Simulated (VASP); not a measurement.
# O (P2/m) in VASP: a series of runs, part 2 of 2

VASP 6.6.1. Earlier steps stand in the parts before.

## (3) Single point, PBEsol (strain +0.0225 x Voigt [0, 0, 0, 0, 1, 0])

Contents of INCAR:

```
PREC = Accurate
ENCUT = 520
EDIFF = 1E-6
ISMEAR = 0
SIGMA = 0.15
LREAL = False
LASPH = True
NELM = 100
ALGO = Normal
ISIF = 2
LWAVE = False
LCHARG = True
GGA = PS
LELF = True
LVHAR = True
NBANDS = 9
```

Contents of KPOINTS:

```
regular mesh
0
Gamma
  26 26 16
```

Contents of POSCAR:

```
O
1.0
    1.7755912592      0.0000000000      0.0199754017
    0.0000000000      1.7755912592      0.0000000000
    0.0343468204      0.0000000000      3.0530507000
O
1
Direct
    0.0000000000      0.0000000000      0.0000000000
```

Potentials or basis: VASP PAW PBE potentials, release 64 (O).

Started as:

```
cat potpaw_PBE.64/O/POTCAR > POTCAR
mpirun -np 1 vasp_std > vasp.out
```

OUTCAR:

```text
PREC = Accurate
   ENCUT = 520
   EDIFF = 1E-6
   ISMEAR = 0
   LREAL = False
   LASPH = True
   NELM = 100
   ISIF = 2
   GGA = PS

 ion  position               nearest neighbor table
   1  0.000  0.000  0.000-

  LATTYP: Found a simple monoclinic cell.
 ALAT       =     1.7757036173
 B/A-ratio  =     0.9999367248
 C/A-ratio  =     1.7194558062
 COS(beta)  =    -0.0224971527

  Lattice vectors:

 A1 = (   1.7755912592,   0.0000000000,   0.0199754017)
[... 459 lines left out ...]
 k-point    24 :       0.3462    0.0385   -0.0000
  band No.  band energies     occupation
      1     -18.5052      2.00000
      2      -5.4511      2.00000
      3      -1.4326      2.00000
      4       5.3253      0.00000
      5      14.2923      0.00000
      6      23.9346      0.00000
      7      26.9251      0.00000
      8      35.7846      0.00000
      9      40.2059      0.00000

 [... further k-points ...]
[... 5 lines left out ...]
  --------------------------------------------------------------------------------------
  -------------------------------------------------------------------------------------
  Total       -0.0772632     -0.0776558      0.0738570      0.0000000      0.0000000     -0.0014701
  in kB      -12.8622911    -12.9276419     12.2952402      0.0000000      0.0000000     -0.2447285
  external PRESSURE =      -4.4982309 kB  Pullay stress =       0.0000000 kB

 VOLUME and BASIS-vectors are now :
 -----------------------------------------------------------------------------
  energy-cutoff  :      520.00
  volume of cell :        9.62
      direct lattice vectors                 reciprocal lattice vectors
     1.775591259  0.000000000  0.019975402     0.563263968  0.000000000 -0.006336720
     0.000000000  1.775591259  0.000000000     0.000000000  0.563192680  0.000000000
     0.034346820  0.000000000  3.053050700    -0.003685305  0.000000000  0.327582696

 POSITION                                       TOTAL-FORCE (eV/Angst)
 -----------------------------------------------------------------------------------
      0.00000      0.00000      0.00000        -0.000000      0.000000      0.000000
 -----------------------------------------------------------------------------------
    total drift:                               -0.000000      0.000000      0.000000

  FREE ENERGIE OF THE ION-ELECTRON SYSTEM (eV)
  ---------------------------------------------------
  free  energy   TOTEN  =        -3.7453208310 eV

  energy  without entropy=       -3.7390228667  energy(sigma->0) =       -3.74217185
```

stdout:

```text
POSCAR found type information on POSCAR O
 POSCAR found :  1 types and       1 ions
 scaLAPACK will be used
 -----------------------------------------------------------------------------
|                                                                             |
|                                                                             |
|     You enforced a specific xc type in the INCAR file but a different       |
|     I HOPE YOU KNOW WHAT YOU ARE DOING!                                     |
|                                                                             |
 -----------------------------------------------------------------------------

 LDA part: xc-table for (Slater+PW92), standard interpolation
 POSCAR, INCAR and KPOINTS ok, starting setup
 FFT: planning ... GRIDC
 FFT: planning ... GRID_SOFT
 FFT: planning ... GRID
 WAVECAR not read
 entering main loop
```

Wall time 79 s (1 thread of AMD EPYC 9R45 (Zen 5), shared host); peak memory 0.28 GiB.

Results:

```yaml
Free_energy: -3.7453 eV
Pressure: -0.4 GPa
Band_gap_on_the_k_mesh: zero (bands 3 and 4 overlap by 5.27 eV)
```

Levels at points of the mesh, in eV from the Fermi level:
```tsv
k point	band 1	band 2	band 3	band 4	band 5	band 6	band 7	band 8
(0.00, 0.00, 0.00)	-22.82	-4.56	3.82	3.82	8.41	27.92	29.74	34.00
(0.50, 0.00, 0.00)	-17.07	-9.27	-1.09	5.30	19.12	19.35	21.60	37.65
(0.00, 0.50, 0.00)	-17.07	-9.27	-1.08	5.30	19.11	19.45	21.48	37.76
(0.50, 0.50, 0.00)	-11.83	-5.57	-5.57	1.44	16.80	30.16	30.22	30.25
(0.00, 0.00, 0.50)	-22.60	-6.37	3.84	3.84	13.17	24.03	32.20	34.54
(0.50, 0.00, 0.50)	-16.94	-9.10	-1.90	5.31	14.11	22.78	29.60	35.09
(0.00, 0.50, 0.50)	-16.94	-9.10	-1.90	5.31	14.10	22.81	29.57	35.20
(0.50, 0.50, 0.50)	-11.74	-5.50	-5.50	1.04	17.92	24.67	24.68	27.43
```

Caveat: the cell differs from its parent crystal (strain +0.0225 x Voigt [0, 0, 0, 0, 1, 0]); the PAW data sets were made with another functional, which shifts forces and pressure a little.

## (4) Single point, PBEsol (strain +0.0450 x Voigt [0, 0, 0, 0, 1, 0])

Contents of INCAR:

```
PREC     = Accurate       # precision mode
ENCUT    = 520            # plane-wave cutoff, eV
EDIFF    = 1E-7           # SCF threshold, eV
ISMEAR   = 0              # smearing method
SIGMA    = 0.15           # smearing width, eV
LREAL    = False          # projectors in reciprocal space
LASPH    = True           # aspherical terms in the spheres
NELM     = 100            # most SCF steps
ALGO     = Normal         # electronic algorithm
ISIF     = 2              # what is computed and relaxed
LWAVE    = False          # write WAVECAR
LCHARG   = False          # write CHGCAR
GGA      = PS             # functional
NBANDS   = 9              # bands
```

KPOINTS is that of step 3.

Contents of POSCAR:

```
O
1.0
    1.7755912592      0.0000000000      0.0399508033
    0.0000000000      1.7755912592      0.0000000000
    0.0686936407      0.0000000000      3.0530507000
O
1
Direct
    0.0000000000      0.0000000000      0.0000000000
```

Started as:

```
cat potpaw_PBE.64/O/POTCAR > POTCAR
mpirun -np 1 vasp_std > vasp.out
```

It took 78 s on 1 thread of AMD EPYC 9R45 (Zen 5), shared host; peak memory 0.28 GiB.

The run converged. Its results:

* Free energy: -3.7453 eV
* Pressure: -0.5 GPa
* Band gap on the k mesh: zero (bands 3 and 4 overlap by 5.26 eV)

Stress tensor (GPa, compression positive):
```
-1.34  0.00 -0.05
 0.00 -1.37  0.00
-0.05  0.00  1.24
```

Levels at points of the mesh, in eV from the Fermi level:
| k point | band 1 | band 2 | band 3 | band 4 | band 5 | band 6 | band 7 |
| --- | --- | --- | --- | --- | --- | --- | --- |
| (0.00, 0.00, 0.00) | -22.81 | -4.56 | 3.82 | 3.82 | 8.42 | 27.93 | 29.75 |
| (0.50, 0.00, 0.00) | -17.08 | -9.26 | -1.10 | 5.30 | 19.11 | 19.15 | 21.90 |
| (0.00, 0.50, 0.00) | -17.07 | -9.27 | -1.08 | 5.30 | 19.11 | 19.45 | 21.50 |
| (0.50, 0.50, 0.00) | -11.83 | -5.57 | -5.57 | 1.43 | 16.81 | 29.77 | 30.17 |
| (0.00, 0.00, 0.50) | -22.60 | -6.37 | 3.83 | 3.84 | 13.18 | 24.05 | 32.20 |
| (0.50, 0.00, 0.50) | -16.94 | -9.10 | -1.90 | 5.31 | 14.13 | 22.73 | 29.69 |
| (0.00, 0.50, 0.50) | -16.93 | -9.10 | -1.90 | 5.30 | 14.10 | 22.81 | 29.57 |
| (0.50, 0.50, 0.50) | -11.74 | -5.50 | -5.49 | 1.05 | 17.91 | 24.69 | 24.72 |

Caveat: the cell differs from its parent crystal (strain +0.0450 x Voigt [0, 0, 0, 0, 1, 0]); the PAW data sets were made with another functional, which shifts forces and pressure a little.

## (5) The runs side by side

| cell | gap on the mesh (eV) | pressure (GPa) |
| --- | --- | --- |
| a = 1.776, b = 1.776, c = 3.053 Å, angles 90.0, 89.6, 90.0°, 1 atom | none | -0.4 |
| a = 1.776, b = 1.776, c = 3.053 Å, angles 90.0, 88.7, 90.0°, 1 atom | none | -0.4 |
| a = 1.776, b = 1.776, c = 3.054 Å, angles 90.0, 87.4, 90.0°, 1 atom | none | -0.5 |

Alike in all rows: task single point; level PBEsol; potentials or basis VASP PAW PBE potentials, release 64 (O); no spin polarisation; k mesh 26 × 26 × 16; cutoff (eV) 520; smearing gaussian 0.15 eV.

Caveats: the PAW data sets were made with another functional, which shifts forces and pressure a little.

Total energies depend on the potentials used, so only differences within one code and one set of settings carry meaning.
